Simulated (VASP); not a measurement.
The cell holds one Si (diamond) (100) slab, with vacuum along c, ions free to move until forces fall under 0.03 eV/Å, no reconstruction beyond this cell, dipole correction on.

```xyz
8
Lattice="3.8465 0.0000 0.0000 0.0000 3.8465 0.0000 0.0000 0.0000 25.9038" Properties=species:S:1:pos:R:3 pbc="T T T"
Si     0.9616     1.9233     8.2016
Si     0.9616     3.8465     9.5475
Si     2.8849     3.8465    10.9148
Si     2.8849     1.9233    12.2675
Si     0.9616     1.9233    13.6363
Si     0.9616     3.8465    14.9890
Si     2.8849     3.8465    16.3563
Si     2.8849     1.9233    17.7022
```

Level of theory: r2SCAN meta-GGA, VASP's PBE PAW potentials (set 64) (plane waves; VASP). Settings: 400 eV cut-off, 7×7×1 Γ-centred mesh, first-order Methfessel-Paxton smearing of 0.10 eV, potentials Si.

Slab and bulk use different k-meshes, so the surface energy is good to a few per cent at best.

Predict its surface energy, work function, band gap (on the k-mesh).

```
Item                                                         Value
------------------------  ----------------------------------------
surface energy                                           2.42 J/m²
work function                                              5.63 eV
band gap (on the k-mesh)  none (metal, semimetal or under 0.01 eV)
```

Measured: work function 4.91 eV (computed value higher by 0.72 eV), as given by Richard Tran et al., Surface Science (2019), arXiv:1902.07811. Real clean Si(100) reconstructs into rows of dimers, which this 1×1 cell can't form, so the difference isn't the functional's error alone. The missing gap, too, belongs to the unreconstructed surface with its dangling bonds, not to bulk Si.

The cell is a thin slab with vacuum, built from Si (diamond): (100) face.
